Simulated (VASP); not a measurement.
# ScGa3: cell size and functional, part 2 of 2

How much does the relaxed cell of ScGa3 depend on the functional? The starting structure is a measured crystal structure from the Crystallography Open Database. The first relaxation on each setting starts from this cell expanded by 3 % in volume.

VASP 6.6.1.

Results so far: PBEsol 16.61 Å³ an atom; LDA 16.02 Å³ an atom; PBE 17.49 Å³ an atom.

## 5. Relaxation with PBEsol + D3(BJ)

Level of this step: PBEsol with D3(BJ); plane waves and PAW (Ga_d, Sc_sv) (VASP).

D3 with Becke-Johnson damping keeps a finite attraction at short range. This run starts from the cell of an earlier relaxation, which isn't shown; the restart sets up the plane waves anew.

Contents of INCAR:

```
SYSTEM = ScGa3
PREC = Accurate
ENCUT = 450
EDIFF = 1E-06
NELM = 100
ISMEAR = 1
SIGMA = 0.15
LREAL = .FALSE.
ALGO = Normal
GGA = PS
IVDW = 12
NBANDS = 31
LASPH = .TRUE.
LORBIT = 11
LWAVE = .FALSE.
LCHARG = .FALSE.
KPAR = 8
IBRION = 2
NSW = 50
ISIF = 3
EDIFFG = -0.006
```

Contents of POSCAR:

```
ScGa3
1.0
    3.9883855508      0.0000000000      0.0000000000
    0.0000000000      3.9883855508      0.0000000000
    0.0000000000      0.0000000000      3.9883855508
Ga Sc
3 1
Direct
    0.5000000000      0.5000000000      0.0000000000
    0.5000000000      0.0000000000      0.5000000000
    0.0000000000      0.5000000000      0.5000000000
    0.0000000000      0.0000000000      0.0000000000
```

Contents of KPOINTS:

```
Automatic mesh
0
Gamma
10 10 10
0 0 0
```

PAW data sets: Ga_d and Sc_sv (PBE family, release 64).

On the command line:

```
> mpirun -np 8 vasp_std
```

The log of the run:

```text
[banner, memory and clock lines left out]
running    8 mpi-ranks, on    1 nodes
[...]
[... a notice as in an earlier step ...]

 [... a notice as in an earlier step ...]

 LDA part: xc-table for (Slater+PW92), standard interpolation
 POSCAR, INCAR and KPOINTS ok, starting setup
[...]
entering main loop
       N       E                     dE             d eps       ncg     rms          rms(c)
DAV:   1     0.389009715200E+03    0.38901E+03   -0.21612E+04  3583   0.264E+03
DAV:   2     0.241806304648E+02   -0.36483E+03   -0.35771E+03  3472   0.593E+02
DAV:   3    -0.184702223939E+02   -0.42651E+02   -0.41872E+02  4237   0.173E+02
DAV:   4    -0.198826918536E+02   -0.14125E+01   -0.13939E+01  4356   0.330E+01
[...]
DAV:  11    -0.188213163707E+02    0.15435E-04   -0.18925E-04  4410   0.168E-01    0.806E-03
DAV:  12    -0.188213169675E+02   -0.59680E-06   -0.14745E-05  4411   0.372E-02    0.155E-03
DAV:  13    -0.188213171044E+02   -0.13690E-06   -0.16656E-06  3057   0.132E-02
   1 F= -.20486548E+02 E0= -.20486403E+02  d E =-.204865E+02
[...]
reached required accuracy - stopping structural energy minimisation
```

Elapsed: 10 s, on 8 MPI ranks of Intel Xeon 6975P-C (Granite Rapids), shared host; peak memory 1.8 GiB.

From OUTCAR (step 5):

```text
 Edisp (eV)   -1.66523

  Total       0.02086     0.02086     0.02086    -0.00000    -0.00000    -0.00000
  in kB       0.52686     0.52686     0.52686    -0.00000    -0.00000    -0.00000
  external pressure =        0.53 kB  Pullay stress =        0.00 kB

 POSITION                                       TOTAL-FORCE (eV/Angst)
 -----------------------------------------------------------------------------------
      1.99419      1.99419      0.00000         0.000000      0.000000      0.000000
      1.99419      0.00000      1.99419         0.000000      0.000000      0.000000
      0.00000      1.99419      1.99419         0.000000      0.000000      0.000000
      0.00000      0.00000      0.00000         0.000000      0.000000      0.000000
 -----------------------------------------------------------------------------------
    total drift:                                0.000000      0.000000      0.000000

  FREE ENERGIE OF THE ION-ELECTRON SYSTEM (eV)
  ---------------------------------------------------
  free  energy   TOTEN  =       -20.4865484473 eV

  energy  without entropy=      -20.4861128618  energy(sigma->0) =      -20.48640325

[... 2 parts as in an earlier step ...]

[... 2 further parts left out ...]
[key lines of the parts left out:]
E-fermi :   7.1199
```

With PBEsol + D3(BJ) the relaxed cell holds 15.861 Å³ an atom, -7.61 % against the measured cell, with a = 3.988 Å. That is -4.51 % from PBEsol.

## 6. Relaxation with r2SCAN

r2SCAN adds the kinetic-energy density, costs more than a GGA and is run with LASPH. This run starts from the cell of an earlier relaxation, which isn't shown; the restart sets up the plane waves anew.

Changes to INCAR since step 5:

```diff
@@ -9,6 +9,5 @@
 ALGO = Normal
-GGA = PS
-IVDW = 12
+METAGGA = R2SCAN
+LASPH = .TRUE.
 NBANDS = 31
-LASPH = .TRUE.
 LORBIT = 11
```

Contents of POSCAR:

```
ScGa3
1.0
    4.0772562266      0.0000000000      0.0000000000
    0.0000000000      4.0772562266      0.0000000000
    0.0000000000      0.0000000000      4.0772562266
Ga Sc
3 1
Direct
    0.5000000000      0.5000000000      0.0000000000
    0.5000000000      0.0000000000      0.5000000000
    0.0000000000      0.5000000000      0.5000000000
    0.0000000000      0.0000000000      0.0000000000
```

KPOINTS is that of step 5.

On the command line:

```
> mpirun -np 8 vasp_std
```

The log of the run:

```text
[banner, memory and clock lines left out]
running    8 mpi-ranks, on    1 nodes
[...]
[... a notice as in an earlier step ...]

 [... a notice as in an earlier step ...]

 LDA part: xc-table for (None), standard interpolation
 POSCAR, INCAR and KPOINTS ok, starting setup
[...]
entering main loop
       N       E                     dE             d eps       ncg     rms          rms(c)
DAV:   1     0.366234786062E+03    0.36623E+03   -0.22456E+04  3543   0.268E+03
DAV:   2    -0.982724878092E+01   -0.37606E+03   -0.36861E+03  3480   0.615E+02
DAV:   3    -0.531293479578E+02   -0.43302E+02   -0.42506E+02  4280   0.178E+02
DAV:   4    -0.546250983403E+02   -0.14958E+01   -0.14704E+01  4430   0.332E+01
[...]
DAV:  10    -0.477631527129E+02   -0.71750E-04   -0.56902E-04  4341   0.190E-01    0.281E-02
DAV:  11    -0.477632085174E+02   -0.55804E-04   -0.78892E-05  4862   0.789E-02    0.511E-03
DAV:  12    -0.477632079363E+02    0.58102E-06   -0.39088E-06  3558   0.189E-02
[...]
DAV:   5    -0.477632625014E+02    0.13248E-05   -0.56812E-06  3871   0.224E-02    0.392E-03
DAV:   6    -0.477632566286E+02    0.58728E-05   -0.10638E-06  2858   0.106E-02    0.181E-03
DAV:   7    -0.477632543536E+02    0.22750E-05   -0.32878E-07  1953   0.683E-03    0.138E-03
DAV:   8    -0.477632549428E+02   -0.58915E-06   -0.89917E-08  1932   0.370E-03
   2 F= -.47763255E+02 E0= -.47763285E+02  d E =-.470064E-04
 trial-energy change:   -0.000047  1 .order   -0.000027   -0.000168    0.000113
 step:   0.6875(harm=  0.5976)  dis= 0.00000  next Energy=   -47.763272 (dE=-0.641E-04)
[...]
N       E                     dE             d eps       ncg     rms          rms(c)
DAV:   1    -0.477635789713E+02   -0.32462E-03   -0.51729E-03  3549   0.935E-01    0.111E-01
DAV:   2    -0.477633222316E+02    0.25674E-03   -0.51317E-04  3551   0.300E-01    0.460E-02
DAV:   3    -0.477632617029E+02    0.60529E-04   -0.87463E-05  4182   0.118E-01    0.130E-02
DAV:   4    -0.477632596702E+02    0.20327E-05   -0.11244E-05  4446   0.338E-02    0.158E-03
DAV:   5    -0.477632596154E+02    0.54794E-07   -0.42451E-07  2024   0.707E-03
   3 F= -.47763260E+02 E0= -.47763281E+02  d E =-.516791E-04
[...]
reached required accuracy - stopping structural energy minimisation
```

Wall time 62 s (8 MPI ranks); peak memory 1.8 GiB.

Parts of OUTCAR (step 6):

```text
  Total        0.0092605      0.0092605      0.0092605     -0.0000000      0.0000000     -0.0000000
  in kB        0.2192696      0.2192696      0.2192696     -0.0000000      0.0000000     -0.0000000
  external PRESSURE =       0.2192696 kB  Pullay stress =       0.0000000 kB

 POSITION                                       TOTAL-FORCE (eV/Angst)
 -----------------------------------------------------------------------------------
      2.03748      2.03748      0.00000        -0.000000      0.000000      0.000000
      2.03748      0.00000      2.03748        -0.000000     -0.000000      0.000000
      0.00000      2.03748      2.03748         0.000000     -0.000000      0.000000
      0.00000      0.00000      0.00000        -0.000000      0.000000      0.000000
 -----------------------------------------------------------------------------------
    total drift:                                0.000000      0.000000      0.000000

  FREE ENERGIE OF THE ION-ELECTRON SYSTEM (eV)
  ---------------------------------------------------
  free  energy   TOTEN  =       -47.7632596154 eV

  energy  without entropy=      -47.7633250534  energy(sigma->0) =      -47.76328143

[... 2 parts as in an earlier step ...]

[... 2 further parts left out ...]
[key lines of the parts left out:]
E-fermi :   6.6261
```

With r2SCAN the relaxed cell holds 16.916 Å³ an atom, -1.46 % against the measured cell, with a = 4.075 Å. That is +1.84 % from PBEsol.

## 7. Relaxation with r2SCAN + rVV10

rVV10 adds a nonlocal correlation energy for dispersion. This run starts from the cell of an earlier relaxation, which isn't shown; the restart sets up the plane waves anew.

Changes to INCAR since step 6:

```diff
@@ -10,2 +10,6 @@
 METAGGA = R2SCAN
+LUSE_VDW = .TRUE.
+IVDW_NL = 2
+BPARAM = 11.95
+CPARAM = 0.0093
 LASPH = .TRUE.
```

Contents of POSCAR:

```
ScGa3
1.0
    4.0604710447      0.0000000000      0.0000000000
    0.0000000000      4.0604710447      0.0000000000
    0.0000000000      0.0000000000      4.0604710447
Ga Sc
3 1
Direct
    0.5000000000      0.5000000000      0.0000000000
    0.5000000000      0.0000000000      0.5000000000
    0.0000000000      0.5000000000      0.5000000000
    0.0000000000      0.0000000000      0.0000000000
```

KPOINTS is that of step 6.

On the command line:

```
> mpirun -np 8 vasp_std
```

The log of the run:

```text
[banner, memory and clock lines left out]
running    8 mpi-ranks, on    1 nodes
[...]
[... a notice as in an earlier step ...]

|                                                                             |
|               ----> ADVICE to this user running VASP <----                  |
|                                                                             |
|     You have switched on vdW-DFT.                                           |
|     This routine was written and supplied by Jiri Klimes. We recommend      |
|     that you carefully read and cite the following publications:            |
|       J. Klimes, D.R. Bowler, A. Michelides                                 |
|          J. Phys.: Cond Matt. 22 022201 (2010)                              |
|       J. Klimes, D.R. Bowler, A. Michelides                                 |
|          Phys. Rev. B. 83, 195131 (2011)                                    |
|     and references therein.                                                 |
[...]
DAV:   5    -0.463618394652E+02    0.66536E-06   -0.27946E-06  3311   0.164E-02
Total rVV10 correction in eV:      1.3974157    53.9906612
Total rVV10 correction in eV:      1.3974157    53.9906612
Total rVV10 correction in eV:      1.3974157    53.9906612
Total rVV10 correction in eV:      1.3974157    53.9906612
Total rVV10 correction in eV:      1.3974157    53.9906612
Total rVV10 correction in eV:      1.3974157    53.9906612
Total rVV10 correction in eV:      1.3974157    53.9906612
Total rVV10 correction in eV:      1.3974157    53.9906612
Total rVV10 correction in eV:      1.3974193    53.9906612
Total rVV10 correction in eV:      1.3974193    53.9906612
Total rVV10 correction in eV:      1.3974193    53.9906612
Total rVV10 correction in eV:      1.3974193    53.9906612
Total rVV10 correction in eV:      1.3974193    53.9906612
Total rVV10 correction in eV:      1.3974193    53.9906612
Total rVV10 correction in eV:      1.3974193    53.9906612
Total rVV10 correction in eV:      1.3974193    53.9906612
   2 F= -.46361839E+02 E0= -.46361947E+02  d E =-.606527E-04
 trial-energy change:   -0.000061  1 .order   -0.000021   -0.000078    0.000036
 step:   0.8903(harm=  0.6869)  dis= 0.00000  next Energy=   -46.361841 (dE=-0.626E-04)
 reached required accuracy - stopping structural energy minimisation
```

It took 89 s on 8 MPI ranks; peak memory 2.6 GiB.

OUTCAR, selected parts (step 7):

```text
  Total        0.0211659      0.0211659      0.0211659     -0.0000000     -0.0000000     -0.0000000
  in kB        0.5073966      0.5073966      0.5073966     -0.0000000     -0.0000000     -0.0000000
  external PRESSURE =       0.5073966 kB  Pullay stress =       0.0000000 kB

 POSITION                                       TOTAL-FORCE (eV/Angst)
 -----------------------------------------------------------------------------------
      2.02910      2.02910     -0.00000        -0.000000     -0.000000      0.000000
      2.02910      0.00000      2.02910        -0.000000      0.000000      0.000000
      0.00000      2.02910      2.02910         0.000000      0.000000      0.000000
      0.00000      0.00000      0.00000        -0.000000     -0.000000      0.000000
 -----------------------------------------------------------------------------------
    total drift:                                0.000000      0.000000      0.000000

  FREE ENERGIE OF THE ION-ELECTRON SYSTEM (eV)
  ---------------------------------------------------
  free  energy   TOTEN  =       -46.3618394652 eV

  energy  without entropy=      -46.3621619095  energy(sigma->0) =      -46.36194695

[... 2 parts as in an earlier step ...]

[... 2 further parts left out ...]
[key lines of the parts left out:]
E-fermi :   6.7259
```

With r2SCAN + rVV10 the relaxed cell holds 16.709 Å³ an atom, -2.67 % against the measured cell, with a = 4.058 Å. That is +0.59 % from PBEsol.

## 8. Relaxation with vdW-DF-cx

vdW-DF-cx takes its exchange from the same plasmon model as its correlation. This run starts from the cell of an earlier relaxation, which isn't shown; the restart sets up the plane waves anew.

Changes to INCAR since step 7:

```diff
@@ -9,7 +9,5 @@
 ALGO = Normal
-METAGGA = R2SCAN
+GGA = CX
+AGGAC = 0
 LUSE_VDW = .TRUE.
-IVDW_NL = 2
-BPARAM = 11.95
-CPARAM = 0.0093
 LASPH = .TRUE.
```

Contents of POSCAR:

```
ScGa3
1.0
    4.0572038577      0.0000000000      0.0000000000
    0.0000000000      4.0572038577      0.0000000000
    0.0000000000      0.0000000000      4.0572038577
Ga Sc
3 1
Direct
    0.5000000000      0.5000000000      0.0000000000
    0.5000000000      0.0000000000      0.5000000000
    0.0000000000      0.5000000000      0.5000000000
    0.0000000000      0.0000000000      0.0000000000
```

KPOINTS is that of step 7.

On the command line:

```
> mpirun -np 8 vasp_std
```

The log of the run:

```text
[banner, memory and clock lines left out]
running    8 mpi-ranks, on    1 nodes
[...]
[... a notice as in an earlier step ...]

 [... a notice as in an earlier step ...]

 [... a notice as in an earlier step ...]

 LDA part: xc-table for (Slater+PW92), standard interpolation
 POSCAR, INCAR and KPOINTS ok, starting setup
[...]
entering main loop
       N       E                     dE             d eps       ncg     rms          rms(c)
DAV:   1     0.402961718387E+03    0.40296E+03   -0.21832E+04  3544   0.262E+03
DAV:   2     0.374331242236E+02   -0.36553E+03   -0.35898E+03  3487   0.594E+02
DAV:   3    -0.467763663888E+01   -0.42111E+02   -0.41323E+02  4190   0.173E+02
DAV:   4    -0.606852853396E+01   -0.13909E+01   -0.13418E+01  4416   0.325E+01
[...]
DAV:  11    -0.496882646142E+01    0.18738E-04   -0.22354E-04  4788   0.166E-01    0.741E-03
DAV:  12    -0.496882772650E+01   -0.12651E-05   -0.18885E-05  4732   0.436E-02    0.505E-03
DAV:  13    -0.496882745846E+01    0.26804E-06   -0.10988E-06  2583   0.951E-03
   1 F= -.49688275E+01 E0= -.49686093E+01  d E =-.496883E+01
[...]
reached required accuracy - stopping structural energy minimisation
```

Elapsed: 26 s, on 8 MPI ranks; peak memory 3.1 GiB.

OUTCAR, selected parts (step 8):

```text
  Total       -0.0147065     -0.0147065     -0.0147065      0.0000000      0.0000000     -0.0000000
  in kB       -0.3528098     -0.3528098     -0.3528098      0.0000000      0.0000000     -0.0000000
  external PRESSURE =      -0.3528098 kB  Pullay stress =       0.0000000 kB

 POSITION                                       TOTAL-FORCE (eV/Angst)
 -----------------------------------------------------------------------------------
      2.02860      2.02860      0.00000         0.000000      0.000000      0.000000
      2.02860      0.00000      2.02860         0.000000      0.000000      0.000000
      0.00000      2.02860      2.02860         0.000000      0.000000      0.000000
      0.00000      0.00000      0.00000         0.000000      0.000000      0.000000
 -----------------------------------------------------------------------------------
    total drift:                                0.000000      0.000000      0.000000

  FREE ENERGIE OF THE ION-ELECTRON SYSTEM (eV)
  ---------------------------------------------------
  free  energy   TOTEN  =        -4.9688274585 eV

  energy  without entropy=       -4.9681729204  energy(sigma->0) =       -4.96860928

[... 2 parts as in an earlier step ...]

[... 2 further parts left out ...]
[key lines of the parts left out:]
E-fermi :   6.6252
```

With vdW-DF-cx the relaxed cell holds 16.696 Å³ an atom, -2.74 % against the measured cell, with a = 4.057 Å. That is +0.51 % from PBEsol.

## 9. Relaxation with RPBE

RPBE by itself binds more weakly than PBE and expands cells. This run starts from the cell of an earlier relaxation, which isn't shown; the restart sets up the plane waves anew.

Changes to INCAR since step 8:

```diff
@@ -9,7 +9,5 @@
 ALGO = Normal
-GGA = CX
-AGGAC = 0
-LUSE_VDW = .TRUE.
+GGA = RP
+NBANDS = 31
 LASPH = .TRUE.
-NBANDS = 31
 LORBIT = 11
```

Contents of POSCAR:

```
ScGa3
1.0
    4.1673424519      0.0000000000      0.0000000000
    0.0000000000      4.1673424519      0.0000000000
    0.0000000000      0.0000000000      4.1673424519
Ga Sc
3 1
Direct
    0.5000000000      0.5000000000      0.0000000000
    0.5000000000      0.0000000000      0.5000000000
    0.0000000000      0.5000000000      0.5000000000
    0.0000000000      0.0000000000      0.0000000000
```

KPOINTS is that of step 8.

On the command line:

```
> mpirun -np 8 vasp_std
```

The log of the run:

```text
[... set-up lines as in an earlier step ...]
 entering main loop
       N       E                     dE             d eps       ncg     rms          rms(c)
DAV:   1     0.397459810003E+03    0.39746E+03   -0.21898E+04  3488   0.256E+03
DAV:   2     0.275901685943E+02   -0.36987E+03   -0.36316E+03  3472   0.597E+02
DAV:   3    -0.150079169784E+02   -0.42598E+02   -0.41776E+02  4239   0.171E+02
DAV:   4    -0.164778569904E+02   -0.14699E+01   -0.14056E+01  4447   0.322E+01
[...]
DAV:  12    -0.154460667649E+02    0.46634E-05   -0.11916E-04  4954   0.880E-02    0.102E-02
DAV:  13    -0.154460647029E+02    0.20620E-05   -0.71833E-06  4138   0.206E-02    0.414E-03
DAV:  14    -0.154460645042E+02    0.19872E-06   -0.15322E-06  3140   0.105E-02
   1 F= -.15446065E+02 E0= -.15445139E+02  d E =-.154461E+02
[...]
reached required accuracy - stopping structural energy minimisation
```

Run time: 15 s. Hardware: 8 MPI ranks; peak memory 1.8 GiB.

From OUTCAR (step 9):

```text
  Total        0.0121495      0.0121495      0.0121495     -0.0000000     -0.0000000      0.0000000
  in kB        0.2689631      0.2689631      0.2689631     -0.0000000     -0.0000000      0.0000000
  external PRESSURE =       0.2689631 kB  Pullay stress =       0.0000000 kB

 POSITION                                       TOTAL-FORCE (eV/Angst)
 -----------------------------------------------------------------------------------
      2.08367      2.08367      0.00000         0.000000      0.000000      0.000000
      2.08367      0.00000      2.08367         0.000000      0.000000      0.000000
      0.00000      2.08367      2.08367         0.000000      0.000000      0.000000
      0.00000      0.00000      0.00000         0.000000      0.000000      0.000000
 -----------------------------------------------------------------------------------
    total drift:                                0.000000      0.000000     -0.000000

  FREE ENERGIE OF THE ION-ELECTRON SYSTEM (eV)
  ---------------------------------------------------
  free  energy   TOTEN  =       -15.4460645042 eV

  energy  without entropy=      -15.4432883895  energy(sigma->0) =      -15.44513913

[... 2 parts as in an earlier step ...]

[... 2 further parts left out ...]
[key lines of the parts left out:]
E-fermi :   6.1468
```

With RPBE the relaxed cell holds 18.093 Å³ an atom, +5.39 % against the measured cell, with a = 4.167 Å. That is +8.92 % from PBEsol.

## 10. All runs side by side

| level | volume (Å³/atom) | against the measured cell (%) | a (Å) | pressure left (GPa) | core minutes |
| --- | --- | --- | --- | --- | --- |
| PBEsol | 16.611 | -3.24 | 4.0503 | -0.05 | 5.31 |
| LDA | 16.015 | -6.71 | 4.0013 | -0.01 | 4.83 |
| PBE | 17.491 | 1.89 | 4.1206 | 0.01 | 4.67 |
| PBEsol + D3(BJ) | 15.861 | -7.61 | 3.9884 | 0.05 | 5.89 |
| r2SCAN | 16.916 | -1.46 | 4.075 | 0.02 | 22.0 |
| r2SCAN + rVV10 | 16.709 | -2.67 | 4.0582 | 0.05 | 37.6 |
| vdW-DF-cx | 16.696 | -2.74 | 4.0572 | -0.04 | 16.9 |
| RPBE | 18.093 | 5.39 | 4.1673 | 0.03 | 6.24 |

Core minutes are wall time times ranks, summed over the relaxations behind a row (those for a bulk modulus apart), on shared hosts.

## 11. Outcome

| Quantity | Value |
| --- | --- |
| volume, PBEsol | 16.61 Å³/atom |
| volume, LDA | 16.02 Å³/atom |
| volume, PBE | 17.49 Å³/atom |
| volume, PBEsol + D3(BJ) | 15.86 Å³/atom |
| volume, r2SCAN | 16.92 Å³/atom |
| volume, r2SCAN + rVV10 | 16.71 Å³/atom |
| volume, vdW-DF-cx | 16.70 Å³/atom |
| volume, RPBE | 18.09 Å³/atom |

**Reading.** Across 8 levels the volume of ScGa3 spans 14.1 %, from 15.86 Å³ an atom (PBEsol + D3(BJ)) to 18.09 Å³ (RPBE). Against the measured volume of the starting structure, r2SCAN comes nearest (-1.5 %) and PBEsol + D3(BJ) lies farthest (-7.6 %). The measured cell holds zero-point expansion and, unless it was taken cold, thermal expansion, which the runs lack, so small differences decide nothing. Adding D3(BJ) to PBEsol changes the volume by -4.5 %. Adding rVV10 to r2SCAN changes the volume by -1.2 %. All runs keep the symmetry of the start, so they can't find a distortion of lower symmetry. Further runs on this material are not shown.

[Lines on the potential files, build, host, timing and source positions are cut from VASP's logs without a mark.]

[Logs are printed without paths, hosts, clocks, repeated set-up lines and the standing remarks that a program may print on its own settings, such as how far it seeks lower states.]

[Hosts, paths, dates, database ids (printed as entryN), source tags and the programs' standing remarks are cut or masked in the printed files.]
